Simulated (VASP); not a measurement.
# What goes wrong when the gap of BiPbIO2 is computed with a bad input, part 2 of 2

Aim: see how common mistakes in a band-structure run show up, on BiPbIO2. The starting structure is a computed structure from the Materials Project. The atoms were first relaxed with LDA in that cell, in a run that isn't shown, and the relaxed structure is the one below.

VASP 6.6.1.

Results so far: reference 1.556 eV; a wide metal-type smearing 1.594 eV.

**4. Bands with one electron missing**

Level of this step: LDA; plane waves and PAW (Bi_d, Pb_d, I, O) (VASP).

A slip made on purpose: one electron missing. Against step 2 the input has NELECT = 47 (also changed: NELM).

INCAR

```
SYSTEM = BiPbIO2
PREC = Accurate
ENCUT = 460
EDIFF = 1E-06
NELM = 60
ISMEAR = 0
SIGMA = 0.03
LREAL = .FALSE.
ALGO = Normal
GGA = CA
NBANDS = 39
LORBIT = 11
LWAVE = .FALSE.
LCHARG = .FALSE.
KPAR = 8
LASPH = .TRUE.
NELECT = 47
```

POSCAR

```
BiPbIO2
1.0
   -4.0734620000      0.0000000000      0.0000000000
    0.0000000000      4.0734620000      0.0000000000
    2.0367310000     -2.0367310000     -6.9416400000
Bi Pb I O
1 1 1 2
Direct
    0.6662482768      0.6662482768      0.3324965535
    0.3343499540      0.3343499540      0.6686999080
    0.0138218435      0.0138218435      0.0276436871
    0.2427904628      0.7427904628      0.4855809257
    0.7427904628      0.2427904628      0.4855809257
```

KPOINTS

```
Automatic mesh
0
Gamma
6 6 6
0 0 0
```

KPOINTS_OPT

```
Line mode
8
Line-mode
Reciprocal
  0.00000000   0.00000000   0.00000000 GAMMA
  0.50000000   0.50000000  -0.50000000 X

  0.50000000   0.50000000  -0.50000000 X
  0.54304405   0.45695595  -0.50000000 Y

  0.54304405   0.45695595  -0.50000000 Y
  0.54304405   0.00000000  -0.27152203 S

  0.54304405   0.00000000  -0.27152203 S
  0.00000000   0.00000000   0.00000000 GAMMA

  0.00000000   0.00000000   0.00000000 GAMMA
  0.00000000   0.00000000   0.50000000 Z

  0.00000000   0.00000000   0.50000000 Z
  0.45695595   0.00000000   0.27152203 S1

  0.45695595   0.00000000   0.27152203 S1
  0.50000000   0.00000000   0.00000000 N

  0.50000000   0.00000000   0.00000000 N
  0.50000000   0.50000000  -0.25000000 P

  0.50000000   0.50000000  -0.25000000 P
  0.45695595   0.45695595   0.04304405 Y1

  0.45695595   0.45695595   0.04304405 Y1
  0.00000000   0.00000000   0.50000000 Z

  0.50000000   0.50000000  -0.50000000 X
  0.50000000   0.50000000  -0.25000000 P
```

Potentials, in the order of the species: Bi_d, Pb_d, I and O (LDA family, release 64).

On the command line:

```sh
$ mpirun -np 8 vasp_std
```

What it wrote:

```text
[... set-up lines as in an earlier step ...]
 entering main loop
       N       E                     dE             d eps       ncg     rms          rms(c)
DAV:   1     0.493604749157E+03    0.49360E+03   -0.19811E+04  2340   0.118E+03
DAV:   2     0.298416587485E+02   -0.46376E+03   -0.43007E+03  2371   0.368E+02
DAV:   3    -0.329608196077E+02   -0.62802E+02   -0.60557E+02  2852   0.147E+02
DAV:   4    -0.359609752330E+02   -0.30002E+01   -0.29831E+01  2761   0.339E+01
DAV:   5    -0.360918252631E+02   -0.13085E+00   -0.13083E+00  3364   0.737E+00BRMIX: very serious problems
 the old and the new charge density differ
 old charge density:    48.00000 new   47.00000
BRMIX: very serious problems
 the old and the new charge density differ
 old charge density:    48.00000 new   47.00000
BRMIX: very serious problems
 the old and the new charge density differ
 old charge density:    48.00000 new   47.00000
BRMIX: very serious problems
 the old and the new charge density differ
 old charge density:    48.00000 new   47.00000
BRMIX: very serious problems
 the old and the new charge density differ
[...]
1 F= -.32011197E+02 E0= -.32008837E+02  d E =-.472065E-02
 Start KPOINTS_OPT (optional k-point list driver)
k-point batch [1-30\88]
       N       E                     dE             ncg
DAV:   1     0.543227521382E+04   -0.28431E+05     2340
DAV:   2    -0.799751961391E+04   -0.13430E+05     2394
DAV:   3    -0.979242837812E+04   -0.17949E+04     2885
DAV:   4    -0.988061358951E+04   -0.88185E+02     2794
DAV:   5    -0.988433444039E+04   -0.37209E+01     3412
DAV:   6    -0.988441420134E+04   -0.79761E-01     3081
DAV:   7    -0.988441698536E+04   -0.27840E-02     3450
DAV:   8    -0.988441702643E+04   -0.41075E-04     3050
DAV:   9    -0.988441702728E+04   -0.84760E-06     1767
[...]
k-point batch [61-88\88]
       N       E                     dE             ncg
DAV:   1     0.748838599928E+04   -0.32684E+05     2184
DAV:   2    -0.503082668290E+04   -0.12519E+05     2279
DAV:   3    -0.664789223401E+04   -0.16171E+04     2666
DAV:   4    -0.672285282058E+04   -0.74961E+02     2616
DAV:   5    -0.672614329405E+04   -0.32905E+01     3256
DAV:   6    -0.672620450641E+04   -0.61212E-01     2832
DAV:   7    -0.672620672787E+04   -0.22215E-02     3271
DAV:   8    -0.672620676131E+04   -0.33434E-04     2785
DAV:   9    -0.672620676206E+04   -0.75208E-06     1679
```

Elapsed: 50 s, on 8 MPI ranks of AMD EPYC 7R43, shared host; peak memory 2.3 GiB.

OUTCAR, selected parts (step 4):

```text
  Total      -15.8201772    -15.8201772    -13.2092902      0.0000000      0.0000000     -0.0000000
  in kB     -220.0556386   -220.0556386   -183.7386996      0.0000000      0.0000000     -0.0000000
  external PRESSURE =    -207.9499923 kB  Pullay stress =       0.0000000 kB

 POSITION                                       TOTAL-FORCE (eV/Angst)
 -----------------------------------------------------------------------------------
     -2.03673      2.03673     -2.30807         0.000000     -0.000000     -0.295138
      0.00000     -0.00000     -4.64187         0.000000     -0.000000      0.398146
      0.00000     -0.00000     -0.19189        -0.000000      0.000000      0.326221
      0.00000      2.03673     -3.37073         0.000000     -0.000000     -0.214615
     -2.03673     -0.00000     -3.37073         0.000000     -0.000000     -0.214615
 -----------------------------------------------------------------------------------
    total drift:                                0.000039     -0.000039     -0.000010

  FREE ENERGIE OF THE ION-ELECTRON SYSTEM (eV)
  ---------------------------------------------------
  free  energy   TOTEN  =       -32.0111974157 eV

  energy  without entropy=      -32.0064767617  energy(sigma->0) =      -32.00883709

[... 2 parts as in an earlier step ...]

[... 1 further part left out ...]
[key lines of the parts left out:]
E-fermi :   4.0531
```

With one electron missing there is no gap to read, since by its occupations the run counts as a metal (its levels may still leave one).

**5. Bands with no empty bands**

A slip made on purpose: no empty bands. Against step 2 the input has NBANDS = 24 and no band path (also changed: NELM).

INCAR: that of step 4 with these lines changed.

```diff
@@ -10,3 +10,3 @@
 GGA = CA
-NBANDS = 39
+NBANDS = 24
 LORBIT = 11
@@ -16,2 +16 @@
 LASPH = .TRUE.
-NELECT = 47
```

POSCAR is that of step 4.

KPOINTS is that of step 4.

On the command line:

```sh
$ mpirun -np 8 vasp_std
```

What it wrote:

```text
[... set-up lines as in an earlier step ...]
 entering main loop
       N       E                     dE             d eps       ncg     rms          rms(c)
DAV:   1     0.530651865598E+03    0.53065E+03   -0.22361E+04  1440   0.199E+03
DAV:   2     0.476413712160E+02   -0.48301E+03   -0.48301E+03  1552   0.530E+02
DAV:   3    -0.278831503202E+02   -0.75525E+02   -0.75525E+02  1968   0.204E+02
DAV:   4    -0.319219567660E+02   -0.40388E+01   -0.40388E+01  1632   0.499E+01
[...]
DAV:  15    -0.277868115425E+02   -0.23502E-05   -0.45844E-05  2240   0.404E-02    0.147E-02
DAV:  16    -0.277868094966E+02    0.20459E-05   -0.19555E-05  1832   0.366E-02    0.411E-03
DAV:  17    -0.277868096929E+02   -0.19631E-06   -0.24179E-06  1008   0.977E-03
 -----------------------------------------------------------------------------
|                                                                             |
|           W    W    AA    RRRRR   N    N  II  N    N   GGGG   !!!           |
|           W    W   A  A   R    R  NN   N  II  NN   N  G    G  !!!           |
|           W    W  A    A  R    R  N N  N  II  N N  N  G       !!!           |
|           W WW W  AAAAAA  RRRRR   N  N N  II  N  N N  G  GGG   !            |
|           WW  WW  A    A  R   R   N   NN  II  N   NN  G    G                |
|           W    W  A    A  R    R  N    N  II  N    N   GGGG   !!!           |
|                                                                             |
|     Your highest band is occupied at some k-points! Unless you are          |
|     performing a calculation for an insulator or semiconductor, without     |
|     unoccupied bands, you have included TOO FEW BANDS!! Please increase     |
|     the parameter NBANDS in file INCAR to ensure that the highest band      |
|     is unoccupied at all k-points. It is always recommended to include      |
|     a few unoccupied bands to accelerate the convergence of                 |
|     molecular-dynamics runs (even for insulators or semiconductors),        |
|     since the presence of unoccupied bands improves wavefunction            |
|     prediction and helps to suppress 'band-crossings'.                      |
|                                                                             |
 -----------------------------------------------------------------------------

   1 F= -.27786810E+02 E0= -.27786810E+02  d E =-.786181E-13
```

It took 21 s on 8 MPI ranks; peak memory 1.7 GiB.

Parts of OUTCAR (step 5):

```text
  Total       -3.4230843     -3.4230843     -2.1579660      0.0000000      0.0000000      0.0000000
  in kB      -47.6144474    -47.6144474    -30.0168939      0.0000000      0.0000000      0.0000000
  external PRESSURE =     -41.7485962 kB  Pullay stress =       0.0000000 kB

 POSITION                                       TOTAL-FORCE (eV/Angst)
 -----------------------------------------------------------------------------------
     -2.03673      2.03673     -2.30807        -0.000000      0.000000     -0.000031
      0.00000     -0.00000     -4.64187        -0.000000      0.000000      0.000696
      0.00000     -0.00000     -0.19189         0.000000     -0.000000     -0.001172
      0.00000      2.03673     -3.37073        -0.000000      0.000000      0.000253
     -2.03673     -0.00000     -3.37073        -0.000000      0.000000      0.000253
 -----------------------------------------------------------------------------------
    total drift:                                0.000039     -0.000039     -0.000220

  FREE ENERGIE OF THE ION-ELECTRON SYSTEM (eV)
  ---------------------------------------------------
  free  energy   TOTEN  =       -27.7868096929 eV

  energy  without entropy=      -27.7868096929  energy(sigma->0) =      -27.78680969

[... 1 part as in an earlier step ...]

[... 2 further parts left out ...]
[key lines of the parts left out:]
E-fermi :   4.6349
```

The run converges, yet it holds no empty band, so no gap can be read from it.

**6. Bands with a cutoff far too low**

A slip made on purpose: a cutoff far too low. Against step 2 the input has ENCUT = 180 (also changed: NELM).

INCAR: that of step 5 with these lines changed.

```diff
@@ -2,3 +2,3 @@
 PREC = Accurate
-ENCUT = 460
+ENCUT = 180
 EDIFF = 1E-06
@@ -10,3 +10,3 @@
 GGA = CA
-NBANDS = 24
+NBANDS = 39
 LORBIT = 11
```

POSCAR is that of step 5.

KPOINTS is that of step 5.

KPOINTS_OPT is that of step 4.

On the command line:

```sh
$ mpirun -np 8 vasp_std
```

What it wrote:

```text
[... set-up lines as in an earlier step ...]
 entering main loop
       N       E                     dE             d eps       ncg     rms          rms(c)
DAV:   1     0.266314763126E+03    0.26631E+03   -0.13431E+04  2554   0.559E+02
DAV:   2    -0.134121674436E+02   -0.27973E+03   -0.26740E+03  2684   0.226E+02
DAV:   3    -0.295519401493E+02   -0.16140E+02   -0.15988E+02  2792   0.617E+01
DAV:   4    -0.297419309215E+02   -0.18999E+00   -0.18989E+00  2690   0.733E+00
[...]
DAV:  11    -0.272875508584E+02   -0.99551E-05   -0.77447E-05  3035   0.591E-02    0.264E-02
DAV:  12    -0.272875534606E+02   -0.26022E-05   -0.22078E-05  2831   0.273E-02    0.108E-02
DAV:  13    -0.272875524933E+02    0.96726E-06   -0.15193E-06  2335   0.875E-03
   1 F= -.27287552E+02 E0= -.27287552E+02  d E =-.176067E-23
 Start KPOINTS_OPT (optional k-point list driver)
k-point batch [1-30\88]
       N       E                     dE             ncg
DAV:   1    -0.123318784413E+04   -0.23694E+05     2612
DAV:   2    -0.950438539161E+04   -0.82712E+04     2725
DAV:   3    -0.998243862372E+04   -0.47805E+03     2762
DAV:   4    -0.998793379321E+04   -0.54952E+01     2669
DAV:   5    -0.998803762240E+04   -0.10383E+00     2764
DAV:   6    -0.998804060013E+04   -0.29777E-02     2685
DAV:   7    -0.998804070421E+04   -0.10408E-03     2772
DAV:   8    -0.998804070797E+04   -0.37641E-05     2246
DAV:   9    -0.998804070827E+04   -0.29954E-06     1781
[...]
k-point batch [61-88\88]
       N       E                     dE             ncg
DAV:   1     0.467596265690E+03   -0.25733E+05     2384
DAV:   2    -0.725018459434E+04   -0.77178E+04     2513
DAV:   3    -0.769124901762E+04   -0.44106E+03     2632
DAV:   4    -0.769617709411E+04   -0.49281E+01     2534
DAV:   5    -0.769626792786E+04   -0.90834E-01     2596
DAV:   6    -0.769627054322E+04   -0.26154E-02     2590
DAV:   7    -0.769627063110E+04   -0.87881E-04     2613
DAV:   8    -0.769627063427E+04   -0.31692E-05     2054
DAV:   9    -0.769627063453E+04   -0.26137E-06     1708
```

Run time: 19 s. Hardware: 8 MPI ranks; peak memory 1 GiB; 2.5 min of CPU time.

Parts of OUTCAR (step 6):

```text
  Total      -81.0844153    -81.0844153    -80.9154834      0.0000000      0.0000000     -0.0000000
  in kB    -1127.8687043  -1127.8687043  -1125.5188941      0.0000000      0.0000000     -0.0000000
  external PRESSURE =   -1127.0854342 kB  Pullay stress =       0.0000000 kB

 POSITION                                       TOTAL-FORCE (eV/Angst)
 -----------------------------------------------------------------------------------
     -2.03673      2.03673     -2.30807        -0.000000      0.000000     -0.173428
      0.00000     -0.00000     -4.64187         0.000000     -0.000000      0.399184
      0.00000     -0.00000     -0.19189        -0.000000      0.000000      0.021797
      0.00000      2.03673     -3.37073        -0.000000     -0.000000     -0.123776
     -2.03673     -0.00000     -3.37073         0.000000      0.000000     -0.123776
 -----------------------------------------------------------------------------------
    total drift:                               -0.000654      0.000654      0.000342

  FREE ENERGIE OF THE ION-ELECTRON SYSTEM (eV)
  ---------------------------------------------------
  free  energy   TOTEN  =       -27.2875524933 eV

  energy  without entropy=      -27.2875524933  energy(sigma->0) =      -27.28755249

[... 1 part as in an earlier step ...]

[... 2 further parts left out ...]
[key lines of the parts left out:]
E-fermi :   4.7669
```

With a cutoff far too low the gap is 1.381 eV, -0.176 eV from the reference.

**7. All runs side by side**

| run | gap (eV) | change (eV) | core minutes |
| --- | --- | --- | --- |
| reference | 1.556 | - | 7.6 |
| a wide metal-type smearing | 1.594 | 0.038 | 5.87 |
| one electron missing | none | - | 6.67 |
| no empty bands | - | - | 2.8 |
| a cutoff far too low | 1.381 | -0.176 | 2.59 |

Core minutes are wall time times ranks of the run shown, on a shared host.

**8. What came out**

```json
{"reference gap": "1.556 eV", "gap with a wide metal-type smearing": "1.594 eV", "gap with one electron missing": "none to read from the occupations", "gap with a cutoff far too low": "1.381 eV", "run with no empty bands": "converged"}
```

The run without empty bands converged, and still can't show a gap. Finished, but with signs in the output that stand out against the reference: a wide metal-type smearing, with the gap changed by +0.04 eV (signs: a large entropy term in the energy and forces of up to 0.08 eV/Å); one electron missing, with no gap to read, since by its occupations the run counts as a metal (its levels may still leave one) (signs: a warning on the charge density, a stress of up to 22.0 GPa and forces of up to 0.40 eV/Å); a cutoff far too low, with the gap changed by -0.18 eV (signs: a stress of up to 112.8 GPa and forces of up to 0.40 eV/Å). Further runs on this material are not shown.

[Lines on the potential files, build, host, timing and source positions are cut from VASP's logs without a mark.]

[Logs are printed without paths, hosts, clocks, repeated set-up lines and the standing remarks that a program may print on its own settings, such as how far it seeks lower states.]

[Hosts, paths, dates, database ids (printed as entryN), source tags and the programs' standing remarks are cut or masked in the printed files.]
